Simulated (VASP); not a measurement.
# NbB2 (P6/mmm) in VASP: further runs

Runs on NbB2. Level: r2SCAN. Tasks: single point, relaxation of shape and atoms at fixed volume.

All numbers are computed with VASP 6.6.1; they aren't measurements. Logs are shortened: lines on timing, memory, paths and dates and some standing lists are left out, and cuts for length are marked.

## 1. The cell of the first run

Symmetry: P6/mmm, No. 191, hexagonal system. The conventional cell has a = 3.103 Å, b = 3.103 Å, c = 3.321 Å, α = 90.00°, β = 90.00°, γ = 120.00°. Nb (site symmetry 6/mmm) has 12 B at 2.44 Å and 8 Nb at 3.10 to 3.32 Å within 3.4 Å. B (site symmetry -6m2) has 3 B at 1.79 Å and 6 Nb at 2.44 Å within 2.5 Å.

## 2. Single point, r2SCAN

File POSCAR:

```
NbB2
1.0
    3.1032220681      0.0000000000      0.0000000000
   -1.5516110340      2.6874691446      0.0000000000
    0.0000000000      0.0000000000      3.3209281623
Nb B
1 2
Direct
    0.0000000000      0.0000000000      0.0000000000
    0.3333333333      0.6666666667      0.5000000000
    0.6666666667      0.3333333333      0.5000000000
```

File INCAR.step1:

```
SYSTEM = NbB2
PREC = Accurate
ENCUT = 520
ISMEAR = 0
SIGMA = 0.1
LREAL = .FALSE.
LASPH = .TRUE.
NELM = 80
NBANDS = 16
GGA = PE
ALGO = Normal
EDIFF = 1E-4
LWAVE = .TRUE.
LCHARG = .FALSE.
```

File INCAR.step2:

```
SYSTEM = NbB2
PREC = Accurate
ENCUT = 520
EDIFF = 1E-6
ISMEAR = 0
SIGMA = 0.1
LREAL = .FALSE.
LASPH = .TRUE.
NELM = 80
ALGO = Normal
ISIF = 2
LWAVE = .FALSE.
LCHARG = .TRUE.
METAGGA = R2SCAN
LMIXTAU = .TRUE.
LELF = .TRUE.
LVHAR = .TRUE.
NBANDS = 16
ISTART = 1
```

File KPOINTS:

```
Automatic mesh
0
G
  18 18 12
  0 0 0
```

Potentials or basis: VASP PAW PBE potentials, release 64 (Nb_sv, B).

The run is started by

```
> cat potpaw_PBE.64/Nb_sv/POTCAR potpaw_PBE.64/B/POTCAR > POTCAR
> cp INCAR.step1 INCAR
> mpirun -np 1 vasp_std > vasp.out
> cp INCAR.step2 INCAR
> mpirun -np 1 vasp_std > vasp.out
```

OUTCAR:

```text
SYSTEM = NbB2
   PREC = Accurate
   ENCUT = 520
   EDIFF = 1E-6
   ISMEAR = 0
   LREAL = .FALSE.
   LASPH = .TRUE.
   NELM = 80
   ISIF = 2
   METAGGA = R2SCAN
   ISTART = 1

 ion  position               nearest neighbor table
   1  0.000  0.000  0.000-   2 2.44   3 2.44   2 2.44   3 2.44   3 2.44   3 2.44   2 2.44   2 2.44
                             3 2.44   3 2.44   2 2.44   2 2.44
   2  0.333  0.667  0.500-   3 1.79   3 1.79   3 1.79   1 2.44   1 2.44   1 2.44   1 2.44   1 2.44
                             1 2.44
   3  0.667  0.333  0.500-   2 1.79   2 1.79   2 1.79   1 2.44   1 2.44   1 2.44   1 2.44   1 2.44
                             1 2.44

  LATTYP: Found a hexagonal cell.
 ALAT       =     3.1032220681
 C/A-ratio  =     1.0701548550

  Lattice vectors:

 A1 = (   3.1032220681,   0.0000000000,   0.0000000000)
 A2 = (  -1.5516110340,   2.6874691446,   0.0000000000)
 A3 = (   0.0000000000,   0.0000000000,   3.3209281623)

Analysis of symmetry for initial positions (statically):
=====================================================================
 Subroutine PRICEL returns:
 Original cell was already a primitive cell.

 Routine SETGRP: Setting up the symmetry group for a
 hexagonal supercell.

 Subroutine GETGRP returns: Found 24 space group operations
 (whereof 24 operations were pure point group operations)
 out of a pool of 24 trial point group operations.

The static configuration has the point symmetry D_6h.

Analysis of symmetry for dynamics (positions and initial velocities):
=====================================================================
 Subroutine PRICEL returns:
 Original cell was already a primitive cell.

 Routine SETGRP: Setting up the symmetry group for a
 hexagonal supercell.

 Subroutine GETGRP returns: Found 24 space group operations
 (whereof 24 operations were pure point group operations)
 out of a pool of 24 trial point group operations.

The dynamic configuration has the point symmetry D_6h.

 Subroutine INISYM returns: Found 24 space group operations
 (whereof 24 operations are pure point group operations),
 and found     1 'primitive' translations

----------------------------------------------------------------------------------------

                                     Primitive cell

  volume of cell :      27.6959

  direct lattice vectors                    reciprocal lattice vectors
     3.103222068  0.000000000  0.000000000     0.322245710  0.186048648  0.000000000
    -1.551611034  2.687469145  0.000000000     0.000000000  0.372097295  0.000000000
     0.000000000  0.000000000  3.320928162     0.000000000  0.000000000  0.301120636

  length of vectors
     3.103222068  3.103222068  3.320928162     0.372097295  0.372097295  0.301120636

  position of ions in fractional coordinates (direct lattice)
     0.000000000  0.000000000  0.000000000
     0.333333333  0.666666667  0.500000000
     0.666666667  0.333333333  0.500000000

  ion indices of the primitive-cell ions
   primitive index   ion index
                 1           1
                 2           2
                 3           3

----------------------------------------------------------------------------------------

 KPOINTS: Automatic mesh

Automatic generation of k-mesh.
 Grid dimensions read from file:
 generate k-points for:   18   18   12

 Generating k-lattice:

  Cartesian coordinates                     Fractional coordinates (reciprocal lattice)
     0.017902539  0.010336036  0.000000000     0.055555556 -0.000000000  0.000000000
     0.000000000  0.020672072  0.000000000     0.000000000  0.055555556  0.000000000
     0.000000000  0.000000000  0.025093386     0.000000000  0.000000000  0.083333333

  Length of vectors
     0.020672072  0.020672072  0.025093386

  Shift w.r.t. Gamma in fractional coordinates (k-lattice)
     0.000000000  0.000000000  0.000000000

 Subroutine IBZKPT returns following result:
 ===========================================

 Found    259 irreducible k-points:

 Following reciprocal coordinates:
            Coordinates               Weight
  0.000000  0.000000  0.000000      1.000000
  0.055556  0.000000  0.000000      6.000000
  0.111111  0.000000  0.000000      6.000000
  0.166667  0.000000  0.000000      6.000000
  0.222222  0.000000  0.000000      6.000000
  0.277778  0.000000  0.000000      6.000000
[... 16 lines left out ...]
  0.333333  0.111111  0.000000     12.000000
  0.388889  0.111111  0.000000     12.000000
 [... further k-points ...]
   k-points           NKPTS =    259   k-points in BZ     NKDIM =    259   number of bands    NBANDS=     16
   number of dos      NEDOS =    301   number of ions     NIONS =      3
   total plane-waves  NPLWV =  16128
   dimension x,y,z NGX =    24 NGY =   24 NGZ =   28
   dimension x,y,z NGXF=    48 NGYF=   48 NGZF=   56
   ions per type =               1   2
   NGX,Y,Z   is equivalent  to a cutoff of  12.86, 12.86, 14.02 a.u.
   NGXF,Y,Z  is equivalent  to a cutoff of  25.71, 25.71, 28.03 a.u.
 SYSTEM =  NbB2
   PREC   = accura    normal or accurate (medium, high low for compatibility)
   ISTART =      1    job   : 0-new  1-cont  2-samecut
   ICHARG =      0    charge: 1-file 2-atom 10-const
   ISPIN  =      1    spin polarized calculation?
   LNONCOLLINEAR =      F non collinear calculations
   LSORBIT =      F    spin-orbit coupling
   LASPH  =      T    aspherical Exc in radial PAW
   ENCUT  =  520.0 eV  38.22 Ry    6.18 a.u.   5.77  5.77  6.17*2*pi/ulx,y,z
   NELM   =     80;   NELMIN=  2; NELMDL=  0     # of ELM steps
   EDIFF  = 0.1E-05   stopping-criterion for ELM
   LREAL  =      F    real-space projection
   EDIFFG = 0.1E-04   stopping-criterion for IOM
   NSW    =      0    number of steps for IOM
   IBRION =     -1    ionic relax: 0-MD 1-quasi-New 2-CG
   NFREE  =      0    steps in history (QN), initial steepest desc. (CG)
   ISIF   =      2    stress and relaxation
   ISYM   =      2    0-nonsym 1-usesym 2-fastsym
   POTIM  = 0.5000    time-step for ionic-motion
   TEBEG  =    0.0;   TEEND  =   0.0 temperature during run
   PSTRESS=    0.0 pullay stress
   NELECT =      19.0000    total number of electrons
   NUPDOWN=      -1.0000    fix difference up-down
   EMIN   =  10.00;   EMAX   =-10.00  energy-range for DOS
   EFERMI =   0.00;   METHOD = LEGACY
   ISMEAR =     0;   SIGMA  =   0.10  broadening in eV -4-tet -1-fermi 0-gaus
   EFERMI_NEDOS =   21; number of points for ismear=-14 and -15
   IALGO  =     38    algorithm
   IMIX   =      4    mixing-type and parameters
     AMIX     =   0.40;   BMIX     =  1.00
     AMIX_MAG =   1.60;   BMIX_MAG =  1.00
  volume/ion in A,a.u.               =       9.23        62.30
  Fermi-wavevector in a.u.,A,eV,Ry     =   1.443846  2.728473 28.363931  2.084690
  Thomas-Fermi vector in A             =   2.562207
   LORBIT       =      0    0 simple, 1 ext, 2 COOP (PROOUT), +10 PAW based schemes
   METAGGA = R2SCAN    functional components
   LHFCALC =     F    Hartree Fock is set to
   AEXX    =    0.0000 exact exchange contribution
   IVDW    =     0    specifies the selected vdW correction
   LEPSILON=     F    determine dielectric tensor
   LRPA    =     F    only Hartree local field effects (RPA)
 non-spin polarized calculation
 Gauss-broadening in eV      SIGMA  =   0.10
  energy-cutoff  :      520.00
  volume of cell :       27.70
 maximum number of plane-waves:       760
 NGX is ok and might be reduce to    24
   NGX = 11   NGY = 11   NGZ = 13

 number of electron      19.0000002 magnetization

 Free energy of the ion-electron system (eV)
  ---------------------------------------------------
  ext. energy  EPLUGINS =         0.00000000
  ---------------------------------------------------
  free energy    TOTEN  =       -41.79700406 eV

  energy without entropy =      -41.79180986  energy(sigma->0) =      -41.79440696

 E-fermi :  12.6676     XC(G=0): -14.1644

 val. band max:       12.6671905991   @ k =   0.1667   0.0556   0.0833
 cond. band min:      12.6684317542   @ k =   0.3333   0.3333   0.0000
 fundamental gap:      0.0012411551
 Fermi energy:        12.6675852023

 k-point     1 :       0.0000    0.0000    0.0000
  band No.  band energies     occupation
      1     -45.0459      2.00000
      2     -20.5192      2.00000
      3     -20.0472      2.00000
      4     -20.0472      2.00000
      5      -2.6201      2.00000
      6       8.1078      2.00000
[... 8 lines left out ...]
     15      17.0748      0.00000
     16      17.0748      0.00000

 k-point     2 :       0.0556    0.0000    0.0000
  band No.  band energies     occupation
      1     -45.0431      2.00000
      2     -20.5150      2.00000
      3     -20.0724      2.00000
      4     -20.0528      2.00000
      5      -2.5526      2.00000
      6       7.9234      2.00000
[... 8 lines left out ...]
     15      17.5098      0.00000
     16      17.6531      0.00000

 k-point     3 :       0.1111    0.0000    0.0000
  band No.  band energies     occupation
      1     -45.0348      2.00000
      2     -20.5031      2.00000
      3     -20.1443      2.00000
      4     -20.0688      2.00000
      5      -2.3533      2.00000
      6       7.4276      2.00000
[... 8 lines left out ...]
     15      18.1699      0.00000
     16      18.7048      0.00000

 k-point     4 :       0.1667    0.0000    0.0000
  band No.  band energies     occupation
      1     -45.0221      2.00000
      2     -20.4847      2.00000
      3     -20.2530      2.00000
      4     -20.0932      2.00000
      5      -2.0310      2.00000
      6       6.7371      2.00000
[... 8 lines left out ...]
     15      19.2027      0.00000
     16      19.3872      0.00000
[... 324 lines left out ...]
 k-point    22 :       0.2778    0.1111    0.0000
  band No.  band energies     occupation
      1     -44.9697      2.00000
      2     -20.6426      2.00000
      3     -20.4090      2.00000
      4     -20.2314      2.00000
      5      -0.2870      2.00000
      6       4.3290      2.00000
[... 8 lines left out ...]
     15      19.7233      0.00000
     16      22.1386      0.00000

 k-point    23 :       0.3333    0.1111    0.0000
  band No.  band energies     occupation
      1     -44.9576      2.00000
      2     -20.7298      2.00000
      3     -20.3915      2.00000
      4     -20.2622      2.00000
      5       0.3853      2.00000
      6       3.5349      2.00000
[... 8 lines left out ...]
     15      20.5844      0.00000
     16      21.7083      0.00000

 k-point    24 :       0.3889    0.1111    0.0000
  band No.  band energies     occupation
      1     -44.9497      2.00000
      2     -20.7861      2.00000
      3     -20.3800      2.00000
      4     -20.2822      2.00000
      5       1.1032      2.00000
      6       2.7412      2.00000
[... 8 lines left out ...]
     15      21.1465      0.00000
     16      21.3031      0.00000

 [... further k-points ...]
[... 5 lines left out ...]
  --------------------------------------------------------------------------------------
  -------------------------------------------------------------------------------------
  Total       -0.0150477     -0.0150477     -0.0625573     -0.0000000      0.0000000     -0.0000000
  in kB       -0.8704900     -0.8704900     -3.6188672     -0.0000000      0.0000000     -0.0000000
  external PRESSURE =      -1.7866157 kB  Pullay stress =       0.0000000 kB

 VOLUME and BASIS-vectors are now :
 -----------------------------------------------------------------------------
  energy-cutoff  :      520.00
  volume of cell :       27.70
      direct lattice vectors                 reciprocal lattice vectors
     3.103222068  0.000000000  0.000000000     0.322245710  0.186048648  0.000000000
    -1.551611034  2.687469145  0.000000000     0.000000000  0.372097295  0.000000000
     0.000000000  0.000000000  3.320928162     0.000000000  0.000000000  0.301120636

 POSITION                                       TOTAL-FORCE (eV/Angst)
 -----------------------------------------------------------------------------------
      0.00000      0.00000      0.00000         0.000000      0.000000      0.000000
     -0.00000      1.79165      1.66046        -0.000000      0.000000      0.000000
      1.55161      0.89582      1.66046         0.000000      0.000000      0.000000
 -----------------------------------------------------------------------------------
    total drift:                               -0.000000      0.000000     -0.000000

  FREE ENERGIE OF THE ION-ELECTRON SYSTEM (eV)
  ---------------------------------------------------
  free  energy   TOTEN  =       -41.7970040627 eV

  energy  without entropy=      -41.7918098612  energy(sigma->0) =      -41.79440696
```

Run time: 3.1 min. Hardware: 1 thread of Intel Xeon Platinum 8488C (Sapphire Rapids), shared host; peak memory 0.23 GiB.

Results:

```
Free energy            : -41.7970 eV
Pressure               : -0.2 GPa
Band gap on the k mesh : zero (an odd number of electrons rules out a gap without spin polarisation)
```

Caveat: the PAW data sets were made with another functional, which shifts forces and pressure a little.

(Part 1 of 2 ends here.)
